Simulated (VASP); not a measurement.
# GaIr (Pm-3m) in VASP: a series of runs, part 2 of 2

VASP 6.6.1. The steps go on from the part before.

### 4 Electric field gradients, PBEsol (volume scaled by 0.96)

The input, INCAR:

```
SYSTEM = GaIr
  PREC = Accurate
  ENCUT = 520
  EDIFF = 1E-8
  ISMEAR = -1
  SIGMA = 0.05
  LREAL = .FALSE.
  LASPH = .TRUE.
  NELM = 80
  ALGO = Normal
  ISIF = 2
  LWAVE = .FALSE.
  LCHARG = .FALSE.
  GGA = PS
  LEFG = .TRUE.
  NBANDS = 18
```

The input, KPOINTS:

```
regular mesh
0
G
  12 12 12
  0 0 0
```

The input, POSCAR:

```
GaIr
1.0
    2.9634004285      0.0000000000      0.0000000000
    0.0000000000      2.9634004285      0.0000000000
    0.0000000000      0.0000000000      2.9634004285
Ga Ir
1 1
Direct
    0.0000000000      0.0000000000      0.0000000000
    0.5000000000      0.5000000000      0.5000000000
```

Potentials or basis: VASP PAW PBE potentials, release 64 (Ga_d, Ir).

Run with:

```bash
cat potpaw_PBE.64/Ga_d/POTCAR potpaw_PBE.64/Ir/POTCAR > POTCAR
mpirun -np 1 vasp_std > vasp.out
```

OUTCAR:

```text
SYSTEM = GaIr
   PREC = Accurate
   ENCUT = 520
   EDIFF = 1E-8
   ISMEAR = -1
   LREAL = .FALSE.
   LASPH = .TRUE.
   NELM = 80
   ISIF = 2
   GGA = PS

 ion  position               nearest neighbor table
   1  0.000  0.000  0.000-   2 2.57   2 2.57   2 2.57   2 2.57   2 2.57   2 2.57   2 2.57   2 2.57

   2  0.500  0.500  0.500-   1 2.57   1 2.57   1 2.57   1 2.57   1 2.57   1 2.57   1 2.57   1 2.57

  LATTYP: Found a simple cubic cell.
 ALAT       =     2.9634004285

  Lattice vectors:

 A1 = (   2.9634004285,   0.0000000000,   0.0000000000)
[... 718 lines left out ...]
  free  energy   TOTEN  =       -13.9143690813 eV

  energy  without entropy=      -13.9094150730  energy(sigma->0) =      -13.91189208

 Electric field gradients (V/A^2)
---------------------------------------------------------------------
 ion       V_xx      V_yy      V_zz      V_xy      V_xz      V_yz
---------------------------------------------------------------------
   1       0.000     0.000    -0.000     0.000     0.000     0.000
   2       0.000     0.000     0.000    -0.000     0.000     0.000
---------------------------------------------------------------------

 Electric field gradients after diagonalization (V/A^2)
 (convention: |V_zz| > |V_xx| > |V_yy|)
----------------------------------------------------------------------
 ion       V_xx      V_yy      V_zz     asymmetry (V_yy - V_xx)/ V_zz
----------------------------------------------------------------------
   1       0.000     0.000    -0.000       0.074
   2       0.000     0.000     0.000      -0.161
----------------------------------------------------------------------

           NMR quadrupolar parameters

 Cq : quadrupolar parameter    Cq=e*Q*V_zz/h
 eta: asymmetry parameters     (V_yy - V_xx)/ V_zz
 Q  : nuclear electric quadrupole moment in mb (millibarn)
----------------------------------------------------------------------
 ion       Cq(MHz)       eta       Q (mb)
----------------------------------------------------------------------
   1      -0.000       0.074       1.000
   2       0.000      -0.161       1.000
----------------------------------------------------------------------
```

stdout:

```text
POSCAR found type information on POSCAR GaIr
 POSCAR found :  2 types and       2 ions
 scaLAPACK will be used
 -----------------------------------------------------------------------------
|                                                                             |
|                                                                             |
|     You enforced a specific xc type in the INCAR file but a different       |
|     I HOPE YOU KNOW WHAT YOU ARE DOING!                                     |
|                                                                             |
 -----------------------------------------------------------------------------

 LDA part: xc-table for (Slater+PW92), standard interpolation
 POSCAR, INCAR and KPOINTS ok, starting setup
 FFT: planning ... GRIDC
 FFT: planning ... GRID_SOFT
 FFT: planning ... GRID
 WAVECAR not read
 entering main loop
ion   1

ion   2
```

Wall time 20 s (1 thread of Intel Xeon 6975P-C, shared host); peak memory 0.17 GiB.

What came out:

```yaml
Free_energy: -13.9144 eV
Pressure: 16.6 GPa
Band_gap_on_the_k_mesh: zero (band 11 reaches 11.25 eV, above the bottom of band 12 at 10.51 eV)
```

Caveat: the cell differs from its parent crystal (volume scaled by 0.96); without QUAD_EFG the Cq values of the log hold for a quadrupole moment of 1 mb, not for the nuclei; the PAW data sets were made with another functional, which shifts forces and pressure a little; spin-orbit coupling is left out, which moves the levels of the heavy elements.

### 5 Electric field gradients, PBEsol (volume scaled by 0.98)

The input, INCAR:

```
  ALGO = Normal
  EDIFF = 1E-8
  ENCUT = 520
  GGA = PS
  ISIF = 2
  ISMEAR = -1
  LASPH = True
  LCHARG = False
  LEFG = True
  LREAL = False
  LWAVE = False
  NBANDS = 18
  NELM = 100
  PREC = Accurate
  SIGMA = 0.05
```

The input, KPOINTS:

```
k-points
0
Gamma
  12 12 12
```

The input, POSCAR:

```
GaIr
1.0
    2.9838383187      0.0000000000      0.0000000000
    0.0000000000      2.9838383187      0.0000000000
    0.0000000000      0.0000000000      2.9838383187
Ga Ir
1 1
Direct
    0.0000000000      0.0000000000      0.0000000000
    0.5000000000      0.5000000000      0.5000000000
```

Potentials or basis: VASP PAW PBE potentials, release 64 (Ga_d, Ir).

Run with:

```bash
cat potpaw_PBE.64/Ga_d/POTCAR potpaw_PBE.64/Ir/POTCAR > POTCAR
mpirun -np 1 vasp_std > vasp.out
```

OUTCAR:

```text
EDIFF = 1E-8
   ENCUT = 520
   GGA = PS
   ISIF = 2
   ISMEAR = -1
   LASPH = True
   LREAL = False
   NELM = 100
   PREC = Accurate

 ion  position               nearest neighbor table
   1  0.000  0.000  0.000-   2 2.58   2 2.58   2 2.58   2 2.58   2 2.58   2 2.58   2 2.58   2 2.58

   2  0.500  0.500  0.500-   1 2.58   1 2.58   1 2.58   1 2.58   1 2.58   1 2.58   1 2.58   1 2.58

  LATTYP: Found a simple cubic cell.
 ALAT       =     2.9838383187

  Lattice vectors:

 A1 = (   2.9838383187,   0.0000000000,   0.0000000000)
 A2 = (   0.0000000000,   2.9838383187,   0.0000000000)
 A3 = (   0.0000000000,   0.0000000000,   2.9838383187)
[... 716 lines left out ...]
  free  energy   TOTEN  =       -13.9598115143 eV

  energy  without entropy=      -13.9547963956  energy(sigma->0) =      -13.95730395

 Electric field gradients (V/A^2)
---------------------------------------------------------------------
 ion       V_xx      V_yy      V_zz      V_xy      V_xz      V_yz
---------------------------------------------------------------------
   1      -0.000    -0.000    -0.000    -0.000     0.000    -0.000
   2      -0.000    -0.000     0.000    -0.000     0.000    -0.000
---------------------------------------------------------------------

 Electric field gradients after diagonalization (V/A^2)
 (convention: |V_zz| > |V_xx| > |V_yy|)
----------------------------------------------------------------------
 ion       V_xx      V_yy      V_zz     asymmetry (V_yy - V_xx)/ V_zz
----------------------------------------------------------------------
   1      -0.000    -0.000    -0.000      -0.227
   2      -0.000    -0.000     0.000       0.115
----------------------------------------------------------------------

           NMR quadrupolar parameters

 Cq : quadrupolar parameter    Cq=e*Q*V_zz/h
 eta: asymmetry parameters     (V_yy - V_xx)/ V_zz
 Q  : nuclear electric quadrupole moment in mb (millibarn)
----------------------------------------------------------------------
 ion       Cq(MHz)       eta       Q (mb)
----------------------------------------------------------------------
   1      -0.000      -0.227       1.000
   2       0.000       0.115       1.000
----------------------------------------------------------------------
```

Run time: 23 s. Hardware: 1 thread of Intel Xeon 6975P-C, shared host; peak memory 0.17 GiB.

What came out:

| Item | Value |
| --- | --- |
| Free energy | -13.9598 eV |
| Pressure | 10.3 GPa |
| Band gap on the k mesh | zero (band 11 reaches 10.91 eV, above the bottom of band 12 at 10.17 eV) |

Levels at points of the mesh, in eV from the Fermi level:
```csv
k point,band 9,band 10,band 11,band 12,band 13,band 14
"(0.00, 0.00, 0.00)",-1.56,-1.56,-1.56,3.78,3.78,3.78
"(0.50, 0.00, 0.00)",-3.87,-3.87,-1.52,0.23,8.67,11.20
"(0.50, 0.50, 0.00)",-3.69,-2.80,-2.80,-0.23,2.94,3.69
"(0.50, 0.50, 0.50)",-1.70,-0.12,-0.12,3.44,3.44,3.44
```

Caveat: the cell differs from its parent crystal (volume scaled by 0.98); without QUAD_EFG the Cq values of the log hold for a quadrupole moment of 1 mb, not for the nuclei; the PAW data sets were made with another functional, which shifts forces and pressure a little; spin-orbit coupling is left out, which moves the levels of the heavy elements.

### 6 Electric field gradients, PBEsol

This run uses another cell than the first one, of 13.55 Å³/atom, 1.064 times its volume.

The input, INCAR:

```
SYSTEM = GaIr
  PREC = Accurate
  ENCUT = 520
  EDIFF = 1E-8
  ISMEAR = -1
  SIGMA = 0.05
  LREAL = .FALSE.
  LASPH = .TRUE.
  NELM = 60
  ALGO = Normal
  ISIF = 2
  LWAVE = .FALSE.
  LCHARG = .FALSE.
  GGA = PS
  LEFG = .TRUE.
  NBANDS = 18
```

The input, KPOINTS:

```
Automatic mesh
0
G
  12 12 12
  0 0 0
```

The input, POSCAR:

```
GaIr
1.0
    3.0040000000      0.0000000000      0.0000000000
    0.0000000000      3.0040000000      0.0000000000
    0.0000000000      0.0000000000      3.0040000000
Ga Ir
1 1
Direct
    0.0000000000      0.0000000000      0.0000000000
    0.5000000000      0.5000000000      0.5000000000
```

Potentials or basis: VASP PAW PBE potentials, release 64 (Ga_d, Ir).

Run with:

```bash
cat potpaw_PBE.64/Ga_d/POTCAR potpaw_PBE.64/Ir/POTCAR > POTCAR
mpirun -np 1 vasp_std > vasp.out
```

OUTCAR:

```text
SYSTEM = GaIr
   PREC = Accurate
   ENCUT = 520
   EDIFF = 1E-8
   ISMEAR = -1
   LREAL = .FALSE.
   LASPH = .TRUE.
   NELM = 60
   ISIF = 2
   GGA = PS

 ion  position               nearest neighbor table
   1  0.000  0.000  0.000-   2 2.60   2 2.60   2 2.60   2 2.60   2 2.60   2 2.60   2 2.60   2 2.60

   2  0.500  0.500  0.500-   1 2.60   1 2.60   1 2.60   1 2.60   1 2.60   1 2.60   1 2.60   1 2.60

  LATTYP: Found a simple cubic cell.
 ALAT       =     3.0040000000

  Lattice vectors:

 A1 = (   3.0040000000,   0.0000000000,   0.0000000000)
 A2 = (   0.0000000000,   3.0040000000,   0.0000000000)
 A3 = (   0.0000000000,   0.0000000000,   3.0040000000)

Analysis of symmetry for initial positions (statically):
=====================================================================
 Subroutine PRICEL returns:
 Original cell was already a primitive cell.

 Routine SETGRP: Setting up the symmetry group for a
 simple cubic supercell.

 Subroutine GETGRP returns: Found 48 space group operations
 (whereof 48 operations were pure point group operations)
 out of a pool of 48 trial point group operations.

The static configuration has the point symmetry O_h .

Analysis of symmetry for dynamics (positions and initial velocities):
=====================================================================
 Subroutine PRICEL returns:
 Original cell was already a primitive cell.

 Routine SETGRP: Setting up the symmetry group for a
 simple cubic supercell.

 Subroutine GETGRP returns: Found 48 space group operations
 (whereof 48 operations were pure point group operations)
 out of a pool of 48 trial point group operations.

The dynamic configuration has the point symmetry O_h .

[... 157 lines left out ...]
      3      -5.2973      2.00000
      4      -5.2973      2.00000
      5      -5.2973      2.00000
      6      -3.0600      2.00000
[... 481 lines left out ...]
      5      -5.2055      2.00000
      6       1.2157      2.00000
[... 10 lines left out ...]
     17      24.0212      0.00000
     18      25.6229      0.00000

 [... further k-points ...]

------------------------ aborting loop because EDIFF is reached ----------------------------------------

  FORCE on cell =-STRESS in cart. coord.  units (eV):
  Direction    XX          YY          ZZ          XY          YZ          ZX
  --------------------------------------------------------------------------------------
  -------------------------------------------------------------------------------------
  Total        0.7791504      0.7791504      0.7791504     -0.0000000      0.0000000     -0.0000000
  in kB       46.0502585     46.0502585     46.0502585     -0.0000000      0.0000000     -0.0000000
  external PRESSURE =      46.0502585 kB  Pullay stress =       0.0000000 kB

 VOLUME and BASIS-vectors are now :
 -----------------------------------------------------------------------------
  energy-cutoff  :      520.00
  volume of cell :       27.11
      direct lattice vectors                 reciprocal lattice vectors
     3.004000000  0.000000000  0.000000000     0.332889481  0.000000000  0.000000000
     0.000000000  3.004000000  0.000000000     0.000000000  0.332889481  0.000000000
     0.000000000  0.000000000  3.004000000     0.000000000  0.000000000  0.332889481

 POSITION                                       TOTAL-FORCE (eV/Angst)
 -----------------------------------------------------------------------------------
      0.00000      0.00000      0.00000         0.000000      0.000000      0.000000
      1.50200      1.50200      1.50200         0.000000      0.000000      0.000000
 -----------------------------------------------------------------------------------
    total drift:                                0.000000      0.000000     -0.000000

  FREE ENERGIE OF THE ION-ELECTRON SYSTEM (eV)
  ---------------------------------------------------
  free  energy   TOTEN  =       -13.9849153576 eV

  energy  without entropy=      -13.9798844048  energy(sigma->0) =      -13.98239988

 Electric field gradients (V/A^2)
---------------------------------------------------------------------
 ion       V_xx      V_yy      V_zz      V_xy      V_xz      V_yz
---------------------------------------------------------------------
   1       0.000     0.000     0.000    -0.000    -0.000     0.000
   2      -0.000    -0.000    -0.000    -0.000    -0.000    -0.000
---------------------------------------------------------------------

 Electric field gradients after diagonalization (V/A^2)
 (convention: |V_zz| > |V_xx| > |V_yy|)
----------------------------------------------------------------------
 ion       V_xx      V_yy      V_zz     asymmetry (V_yy - V_xx)/ V_zz
----------------------------------------------------------------------
   1       0.000     0.000     0.000      -0.084
   2      -0.000    -0.000    -0.000      -0.020
----------------------------------------------------------------------

           NMR quadrupolar parameters

 Cq : quadrupolar parameter    Cq=e*Q*V_zz/h
 eta: asymmetry parameters     (V_yy - V_xx)/ V_zz
 Q  : nuclear electric quadrupole moment in mb (millibarn)
----------------------------------------------------------------------
 ion       Cq(MHz)       eta       Q (mb)
----------------------------------------------------------------------
   1       0.000      -0.084       1.000
   2      -0.000      -0.020       1.000
----------------------------------------------------------------------
```

OSZICAR:

```text
N       E                     dE             d eps       ncg     rms          rms(c)
DAV:   1     0.124963414233E+03    0.12496E+03   -0.11180E+04  3394   0.210E+03
DAV:   2    -0.671789615199E+01   -0.13168E+03   -0.12594E+03  3032   0.359E+02
DAV:   3    -0.144538008869E+02   -0.77359E+01   -0.76557E+01  3448   0.824E+01
DAV:   4    -0.145607766037E+02   -0.10698E+00   -0.10689E+00  3576   0.955E+00
DAV:   5    -0.145630950034E+02   -0.23184E-02   -0.23182E-02  3828   0.129E+00    0.130E+01
DAV:   6    -0.140804620436E+02    0.48263E+00   -0.16254E+00  3320   0.119E+01    0.415E+00
DAV:   7    -0.140092496624E+02    0.71212E-01   -0.12206E-01  4310   0.740E+00    0.270E+00
DAV:   8    -0.139860991935E+02    0.23150E-01   -0.26387E-02  4342   0.149E+00    0.336E-01
DAV:   9    -0.139849196267E+02    0.11796E-02   -0.20096E-03  3726   0.833E-01    0.453E-02
DAV:  10    -0.139849189858E+02    0.64086E-06   -0.10552E-04  3904   0.127E-01    0.241E-02
DAV:  11    -0.139849153277E+02    0.36582E-05   -0.17596E-05  3942   0.703E-02    0.241E-03
DAV:  12    -0.139849154279E+02   -0.10022E-06   -0.10463E-06  4110   0.138E-02    0.120E-03
DAV:  13    -0.139849153557E+02    0.72147E-07   -0.86626E-08  3582   0.403E-03    0.131E-04
DAV:  14    -0.139849153576E+02   -0.18745E-08   -0.42586E-09  2054   0.555E-04
   1 F= -.13984915E+02 E0= -.13982400E+02  d E =-.503095E-02
```

stdout:

```text
POSCAR found type information on POSCAR GaIr
 POSCAR found :  2 types and       2 ions
 scaLAPACK will be used
 -----------------------------------------------------------------------------
|                                                                             |
|                                                                             |
|     You enforced a specific xc type in the INCAR file but a different       |
|     I HOPE YOU KNOW WHAT YOU ARE DOING!                                     |
|                                                                             |
 -----------------------------------------------------------------------------

 LDA part: xc-table for (Slater+PW92), standard interpolation
 POSCAR, INCAR and KPOINTS ok, starting setup
 FFT: planning ... GRIDC
 FFT: planning ... GRID_SOFT
 FFT: planning ... GRID
 WAVECAR not read
 entering main loop
ion   1

ion   2
```

Run time: 23 s. Hardware: 1 thread of Intel Xeon Platinum 8375C at 2.90GHz (Ice Lake), shared host; peak memory 0.17 GiB.

Results:

```
Free energy            : -13.9849 eV
Pressure               : 4.6 GPa
Band gap on the k mesh : zero (band 11 reaches 10.60 eV, above the bottom of band 12 at 9.84 eV)
```

Caveat: without QUAD_EFG the Cq values of the log hold for a quadrupole moment of 1 mb, not for the nuclei; the PAW data sets were made with another functional, which shifts forces and pressure a little; spin-orbit coupling is left out, which moves the levels of the heavy elements.

### 7 Overview

```tsv
cell	gap on the mesh (eV)	pressure (GPa)
a = 2.943 Å, 2 atoms	none	23.8
a = 2.963 Å, 2 atoms	none	16.6
a = 2.984 Å, 2 atoms	none	10.3
a = 3.004 Å, 2 atoms	none	4.6
```

Alike in all rows: task electric field gradients; level PBEsol; potentials or basis VASP PAW PBE potentials, release 64 (Ga_d, Ir); no spin polarisation; k mesh 12 × 12 × 12; cutoff (eV) 520; smearing fermi-dirac 0.05 eV.

Caveats: the PAW data sets were made with another functional, which shifts forces and pressure a little; spin-orbit coupling is left out, which moves the levels of the heavy elements.

Total energies depend on the potentials used, so only differences within one code and one set of settings carry meaning.
